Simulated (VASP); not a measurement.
# LaSi2Ru3: magnetic orders

Is LaSi2Ru3 a ferromagnet or an antiferromagnet at this level? The start is a cell from a database of measured crystal structures.

Method: PBE, spin-polarised, from parallel moments; plane waves and PAW (La, Si, Ru_pv), in the first sound run; inputs show where later runs differ, in VASP 6.6.1.

## (1) Set-up

The structure is hexagonal, space group P6_3/m (No. 176). Conventional cell: a = 5.676 Å, b = 5.676 Å, c = 7.120 Å, α = 90.00°, β = 90.00°, γ = 120.00°. Nearest to La lie 6 Si at 3.28 Å and 12 Ru at 3.28 to 3.42 Å and 2 La at 3.56 Å. Nearest to Si lie 6 Ru at 2.39 to 2.45 Å and 3 La at 3.28 Å and 3 Si at 3.28 Å. Nearest to Ru lie 4 Si at 2.39 to 2.45 Å and 4 Ru at 2.76 to 2.93 Å and 4 La at 3.28 to 3.42 Å. Farther neighbours are not listed.

## (2) Magnetic order, 12 atoms, start order ferro

Each run starts from other signs of the moments at the same geometry and cutoff; gentle mixing helps it keep them. Any wave vector in a name is a fraction of the reciprocal vectors of the first cell as typed.

INCAR reads:

```
SYSTEM = LaSi2Ru3
PREC = Normal
ENCUT = 350
EDIFF = 1E-06
NELM = 150
ISMEAR = -1
SIGMA = 0.1
LREAL = .FALSE.
ALGO = Normal
GGA = PE
NBANDS = 82
ISPIN = 2
MAGMOM = 0 0 0 0 0 0 1.5 1.5 1.5 1.5 1.5 1.5
LASPH = .TRUE.
LMAXMIX = 6
AMIX = 0.2
BMIX = 1E-04
AMIX_MAG = 0.8
BMIX_MAG = 1E-04
LORBIT = 11
LWAVE = .FALSE.
LCHARG = .TRUE.
KPAR = 4
```

POSCAR reads:

```
LaSi2Ru3
1.0
    5.6760000000      0.0000000000      0.0000000000
   -2.8380000000      4.9155601919      0.0000000000
    0.0000000000      0.0000000000      7.1200000000
La Si Ru
2 4 6
Direct
    0.0000000000      0.0000000000      0.0000000000
    0.0000000000      0.0000000000      0.5000000000
    0.3333333333      0.6666666667      0.0000000000
    0.6666666667      0.3333333333      0.5000000000
    0.6666666667      0.3333333333      0.0000000000
    0.3333333333      0.6666666667      0.5000000000
    0.4800000000      0.9900000000      0.2500000000
    0.4900000000      0.4800000000      0.7500000000
    0.0100000000      0.4900000000      0.2500000000
    0.5200000000      0.0100000000      0.7500000000
    0.5100000000      0.5200000000      0.2500000000
    0.9900000000      0.5100000000      0.7500000000
```

KPOINTS reads:

```
Automatic mesh
0
Gamma
10 10 6
0 0 0
```

Potentials, in the order of the species: La, Si and Ru_pv (PBE family, release 64).

Started as:

```bash
mpirun -np 4 vasp_std
```

The program printed:

```text
[banner, memory and clock lines left out]
running    4 mpi-ranks, on    1 nodes
 distrk:  each k-point on    1 cores,    4 groups
 distr:  one band on    1 cores,    1 groups

 POSCAR found type information on POSCAR LaSiRu
 POSCAR found :  3 types and      12 ions
 LDA part: xc-table for (Slater+PW92), standard interpolation
 POSCAR, INCAR and KPOINTS ok, starting setup
 FFT: planning ... GRIDC
 FFT: planning ... GRID_SOFT
 FFT: planning ... GRID
 WAVECAR not read
 entering main loop
       N       E                     dE             d eps       ncg     rms          rms(c)
DAV:   1     0.125252011040E+04    0.12525E+04   -0.46485E+04 31358   0.153E+03
DAV:   2     0.821914432588E+02   -0.11703E+04   -0.10890E+04 24826   0.434E+02
DAV:   3    -0.791971899532E+02   -0.16139E+03   -0.14090E+03 29534   0.146E+02
DAV:   4    -0.972135557355E+02   -0.18016E+02   -0.16702E+02 41378   0.496E+01
DAV:   5    -0.984351048452E+02   -0.12215E+01   -0.11919E+01 45558   0.127E+01    0.370E+01
DAV:   6    -0.947697315849E+02    0.36654E+01   -0.27176E+01 35448   0.198E+01    0.160E+01
DAV:   7    -0.945644431393E+02    0.20529E+00   -0.28741E+00 40030   0.781E+00    0.132E+01
DAV:   8    -0.944227252445E+02    0.14172E+00   -0.18137E+00 35552   0.510E+00    0.391E+00
DAV:   9    -0.943818610591E+02    0.40864E-01   -0.48419E-01 41442   0.366E+00    0.215E+00
DAV:  10    -0.943710116592E+02    0.10849E-01   -0.95687E-02 37600   0.109E+00    0.791E-01
DAV:  11    -0.943731951450E+02   -0.21835E-02   -0.11313E-02 40814   0.502E-01    0.572E-01
DAV:  12    -0.943744346396E+02   -0.12395E-02   -0.75646E-03 33848   0.299E-01    0.247E-01
DAV:  13    -0.943747524144E+02   -0.31777E-03   -0.18425E-03 44480   0.194E-01    0.110E-01
DAV:  14    -0.943747331288E+02    0.19286E-04   -0.18177E-04 34984   0.512E-02    0.518E-02
DAV:  15    -0.943747408641E+02   -0.77352E-05   -0.43005E-05 41528   0.353E-02    0.291E-02
DAV:  16    -0.943747361967E+02    0.46674E-05   -0.11599E-05 35240   0.148E-02    0.128E-02
DAV:  17    -0.943747344209E+02    0.17758E-05   -0.45456E-06 27736   0.102E-02    0.364E-03
DAV:  18    -0.943747343001E+02    0.12079E-06   -0.91477E-07 19376   0.659E-03
   1 F= -.94374734E+02 E0= -.94214469E+02  d E =-.320530E+00  mag=    -0.0001
```

The job ended after 3.9 min (4 MPI ranks of Intel Xeon 6975P-C (Granite Rapids), shared host; peak memory 3.5 GiB; 15 min of CPU time).

Lines that name or quote the potential files are left out of all logs, and their timing lines are given in words.

From OUTCAR (step 2):

```text
ion  position               nearest neighbor table
   1  0.000  0.000  0.000-   3 3.28   5 3.28   5 3.28   3 3.28   5 3.28   3 3.28   7 3.28  10 3.28
                             8 3.28  11 3.28   9 3.28  12 3.28  10 3.42   7 3.42  12 3.42   9 3.42
   2  0.000  0.000  0.500-   4 3.28   6 3.28   4 3.28   6 3.28   4 3.28   6 3.28   7 3.28  10 3.28
                             8 3.28  11 3.28   9 3.28  12 3.28  10 3.42   7 3.42  12 3.42   9 3.42
   3  0.333  0.667  0.000-   7 2.39   9 2.39  11 2.39  12 2.45  10 2.45   8 2.45   1 3.28   1 3.28
                             1 3.28
   4  0.667  0.333  0.500-  10 2.39  12 2.39   8 2.39   9 2.45   7 2.45  11 2.45   2 3.28   2 3.28
                             2 3.28
   5  0.667  0.333  0.000-  10 2.39  12 2.39   8 2.39   9 2.45   7 2.45  11 2.45   1 3.28   1 3.28
                             1 3.28
   6  0.333  0.667  0.500-   7 2.39   9 2.39  11 2.39  12 2.45  10 2.45   8 2.45   2 3.28   2 3.28
                             2 3.28
   7  0.480  0.990  0.250-   3 2.39   6 2.39   5 2.45   4 2.45  11 2.76   9 2.76   9 2.93  11 2.93
                             1 3.28   2 3.28   1 3.42   2 3.42
   8  0.490  0.480  0.750-   4 2.39   5 2.39   3 2.45   6 2.45  12 2.76  10 2.76  12 2.93  10 2.93
                             2 3.28   1 3.28   1 3.42   2 3.42
   9  0.010  0.490  0.250-   3 2.39   6 2.39   5 2.45   4 2.45  11 2.76   7 2.76  11 2.93   7 2.93
                             1 3.28   2 3.28   1 3.42   2 3.42
  10  0.520  0.010  0.750-   4 2.39   5 2.39   3 2.45   6 2.45   8 2.76  12 2.76  12 2.93   8 2.93
                             1 3.28   2 3.28   2 3.42   1 3.42
  11  0.510  0.520  0.250-   3 2.39   6 2.39   5 2.45   4 2.45   9 2.76   7 2.76   9 2.93   7 2.93
                             1 3.28   2 3.28   1 3.42   2 3.42
  12  0.990  0.510  0.750-   4 2.39   5 2.39   3 2.45   6 2.45   8 2.76  10 2.76   8 2.93  10 2.93
                             2 3.28   1 3.28   1 3.42   2 3.42

  LATTYP: Found a hexagonal cell.
 ALAT       =     5.6760000000
 C/A-ratio  =     1.2544045102

 Subroutine GETGRP returns: Found 12 space group operations
 (whereof  6 operations were pure point group operations)

The static configuration has the point symmetry S_6 .
 The point group associated with its full space group is C_6h.

 Found     72 irreducible k-points:

   k-points           NKPTS =     72   k-points in BZ     NKDIM =     72   number of bands    NBANDS=     82

   dimension x,y,z NGX =    28 NGY =   28 NGZ =   36
   dimension x,y,z NGXF=    56 NGYF=   56 NGZF=   72

   ENCUT  =  350.0 eV  25.72 Ry    5.07 a.u.   8.66  8.66 10.86*2*pi/ulx,y,z

   NELECT =     122.0000    total number of electrons

 k-points in reciprocal lattice and weights: Automatic mesh
   0.00000000  0.00000000  0.00000000       0.002
   0.10000000 -0.00000000  0.00000000       0.010
   0.20000000 -0.00000000  0.00000000       0.010
   0.30000000 -0.00000000  0.00000000       0.010
   0.40000000 -0.00000000  0.00000000       0.010
   0.50000000 -0.00000000  0.00000000       0.005
   0.10000000  0.10000000  0.00000000       0.010
   0.20000000  0.10000000  0.00000000       0.010
  -0.20000000  0.30000000  0.00000000       0.010
[...]
0.40000000  0.20000000  0.50000000       0.010
   0.30000000  0.30000000  0.50000000       0.010

 average (electrostatic) potential at core
       1 -92.6681       2 -92.6681       3 -78.4608       4 -78.4608       5 -78.4608
       6 -78.4608       7 -68.5152       8 -68.5152       9 -68.5152      10 -68.5152
      11 -68.5152      12 -68.5152

 E-fermi :  10.5769

 spin component 1
 k-point     1 :       0.0000    0.0000    0.0000
  band No.  band energies     occupation
    ...
     58      10.1271      0.98899
     59      10.4709      0.74256
     60      10.4709      0.74255
     61      10.5070      0.66789
     62      10.5070      0.66788
     63      10.6241      0.38405
     64      10.9339      0.02738
     65      10.9339      0.02738
     66      11.2295      0.00146
     67      12.2722      0.00000
    ...

 k-point     2 :       0.1000   -0.0000    0.0000
  band No.  band energies     occupation
    ...
     57      10.0936      0.99210
     58      10.1422      0.98722
     59      10.2899      0.94631
     60      10.3790      0.87857
     61      10.5567      0.55015
     62      10.5826      0.48575
     63      10.6489      0.32734
     64      10.9062      0.03581
     65      10.9988      0.01450
     66      11.5691      0.00005
    ...

 k-point     3 :       0.2000   -0.0000    0.0000
  band No.  band energies     occupation
    ...
     59      10.2244      0.97139
     60      10.2639      0.95811
     61      10.3898      0.86650
     62      10.4927      0.69884
     63      10.5266      0.62313
     64      10.8525      0.05971
     65      11.5102      0.00009
     66      12.0784      0.00000
     67      12.1788      0.00000
     68      12.4448      0.00000
    ...

 k-point     4 :       0.3000   -0.0000    0.0000
  band No.  band energies     occupation
    ...
     59      10.2695      0.95578
     60      10.2833      0.94956
     61      10.3190      0.92947
     62      10.4138      0.83628
     63      10.4270      0.81740
     64      10.6510      0.32279
     65      11.8823      0.00000
     66      12.1200      0.00000
     67      12.5123      0.00000
     68      12.6842      0.00000
    ...

 k-point     5 :       0.4000   -0.0000    0.0000
  band No.  band energies     occupation
    ...
     60      10.3069      0.93703
     61      10.3328      0.91990
     62      10.3598      0.89755
     63      10.4300      0.81287
     64      10.4491      0.78205
     65      11.7725      0.00001
     66      12.3498      0.00000
     67      12.6340      0.00000
     68      12.8777      0.00000
     69      12.9517      0.00000
    ...

 k-point     6 :       0.5000   -0.0000    0.0000
  band No.  band energies     occupation
    ...
     60      10.2216      0.97215
     61      10.3389      0.91526
     62      10.4011      0.85296
     63      10.4032      0.85026
     64      10.4544      0.77289
     65      11.7406      0.00001
     66      12.2888      0.00000
     67      12.7913      0.00000
     68      12.9919      0.00000
     69      13.0302      0.00000
    ...

  Total        3.0777365      3.0777365      4.5941949      0.0000002      0.0000000      0.0000000
  in kB       24.8225626     24.8225626     37.0531044      0.0000017      0.0000000      0.0000000
  external PRESSURE =      28.8994099 kB  Pullay stress =       0.0000000 kB

  energy-cutoff  :      350.00
  volume of cell :      198.65
      direct lattice vectors                 reciprocal lattice vectors
     5.676000000  0.000000000  0.000000000     0.176180409  0.101717806  0.000000000
    -2.838000000  4.915560192  0.000000000     0.000000000  0.203435613  0.000000000
     0.000000000  0.000000000  7.120000000     0.000000000  0.000000000  0.140449438

 POSITION                                       TOTAL-FORCE (eV/Angst)
 -----------------------------------------------------------------------------------
      0.00000      0.00000      0.00000        -0.000000     -0.000000      0.000000
      0.00000      0.00000      3.56000        -0.000000     -0.000000      0.000000
     -0.00000      3.27704      0.00000        -0.000000     -0.000000     -0.848979
      2.83800      1.63852      3.56000        -0.000000     -0.000000     -0.848979
      2.83800      1.63852      0.00000        -0.000000     -0.000000      0.848979
     -0.00000      3.27704      3.56000        -0.000000     -0.000000      0.848979
     -0.08514      4.86640      1.78000         0.006195      1.344834      0.000000
      1.41900      2.35947      5.34000        -1.161563      0.677782      0.000000
     -1.33386      2.40862      1.78000        -1.167758     -0.667052      0.000000
      2.92314      0.04916      5.34000        -0.006195     -1.344834      0.000000
      1.41900      2.55609      1.78000         1.161563     -0.677782      0.000000
      4.17186      2.50694      5.34000         1.167758      0.667052      0.000000
 -----------------------------------------------------------------------------------
    total drift:                                0.000000     -0.000000     -0.000000

  FREE ENERGIE OF THE ION-ELECTRON SYSTEM (eV)
  ---------------------------------------------------
  free  energy   TOTEN  =       -94.3747343001 eV

  energy  without entropy=      -94.0542038769  energy(sigma->0) =      -94.21446909

 total charge
# of ion       s       p       d       f       tot
--------------------------------------------------
    1        2.031   5.642   0.726   0.165   8.564
    2        2.031   5.642   0.726   0.165   8.564
    3        0.763   0.914   0.000   0.000   1.677
    4        0.763   0.914   0.000   0.000   1.677
    5        0.763   0.914   0.000   0.000   1.677
    6        0.763   0.914   0.000   0.000   1.677
    7        0.359   6.250   6.185   0.000  12.794
    8        0.359   6.250   6.185   0.000  12.794
    9        0.359   6.250   6.185   0.000  12.794
   10        0.359   6.250   6.185   0.000  12.794
   11        0.359   6.250   6.185   0.000  12.794
   12        0.359   6.250   6.185   0.000  12.794
--------------------------------------------------
tot          9.270  52.438  38.563   0.330 100.602

 magnetization (x)
# of ion       s       p       d       f       tot
--------------------------------------------------
    1        0.000  -0.000   0.000   0.000   0.000
    2        0.000  -0.000   0.000   0.000   0.000
    3        0.000   0.000   0.000   0.000   0.000
    4        0.000   0.000   0.000   0.000   0.000
    5        0.000   0.000   0.000   0.000   0.000
    6        0.000   0.000   0.000   0.000   0.000
    7       -0.000  -0.000  -0.000   0.000  -0.000
    8       -0.000  -0.000  -0.000   0.000  -0.000
    9       -0.000  -0.000  -0.000   0.000  -0.000
   10       -0.000  -0.000  -0.000   0.000  -0.000
   11       -0.000  -0.000  -0.000   0.000  -0.000
   12       -0.000  -0.000  -0.000   0.000  -0.000
--------------------------------------------------
tot          0.000   0.000  -0.000   0.000  -0.000

[... 6 further parts left out ...]
```

This step gave:

```yaml
electronic_cycles: 18
electrons: 122
free_energy_toten: -94.3747 eV
energy_at_zero_smearing: -94.2145 eV
fermi_energy: 10.58 eV
metallic: yes
```

The spin moment in the PAW sphere vanishes on all atoms.

Force by atom:

```csv
atom,x (eV/Å),y (eV/Å),z (eV/Å),size
La1,0.00,0.00,0.00,0.00
La2,0.00,0.00,0.00,0.00
Si3,0.00,0.00,-0.85,0.85
Si4,0.00,0.00,-0.85,0.85
Si5,0.00,0.00,0.85,0.85
Si6,0.00,0.00,0.85,0.85
Ru7,0.01,1.34,0.00,1.34
Ru8,-1.16,0.68,0.00,1.34
Ru9,-1.17,-0.67,0.00,1.34
Ru10,-0.01,-1.34,0.00,1.34
Ru11,1.16,-0.68,0.00,1.34
Ru12,1.17,0.67,0.00,1.34
```

Valence density in the ac plane at fractional y = 0.000, with atoms of La and Ru within 0.2 Å of it. It is the smooth field of the valence electrons, not physical close to the nuclei.

Ten steps, logarithmic in the rise over the least value, from '_' (0.1 e/Å³) to '@' (7.9 e/Å³), each cell a mean:
```
++**++--......::::::....::==****
****==::....::------::..::--++**
++==--....::==******==::..::--==
::........--**%%@@%%**--......::
________::==##@@@@@@##==::______
________..--##@@@@@@##--::..____
----::....::++##%%##++--....::--
**++==::..::--======--::..--++++
****++--....::::::::::..::==****
::****==......::::::....::++**++
++****--......::::::....::==****
****++::..::--------::....--++**
++==--..::--++****++--....::--==
::......::==##@@@@##++::........
______..::++%%@@@@%%**--..______
______..::++%%@@@@%%++::..______
----::..::==**####**==::....::--
**++==::..::--====--::....--==++
****++--....::::::::....::==****
::****==......::::......::++**++
```
Columns run along a (5.7 Å), rows up along c (7.1 Å). Atoms in or near the plane, at fractional coordinates: La at (0.00, 0.00), La at (0.00, 0.50), Ru at (0.48, 0.25), Ru at (0.52, 0.75).

The largest moment at the end is 0.00 μB, and the moments of the cell sum to 0.00 μB.

(Part 1 of 3 ends here.)

[Lines on the potential files, build, host, timing and source positions are cut from VASP's logs without a mark.]

[Logs are printed without paths, hosts, clocks, repeated set-up lines and the standing remarks that a program may print on its own settings, such as how far it seeks lower states.]

[Hosts, paths, dates, database ids (printed as entryN), source tags and the programs' standing remarks are cut or masked in the printed files.]

[Runs that stopped without an error message from VASP are left out.]

[In band tables of VASP the shares of atoms and orbitals are scaled to a sum of 1 inside the atoms' spheres.]
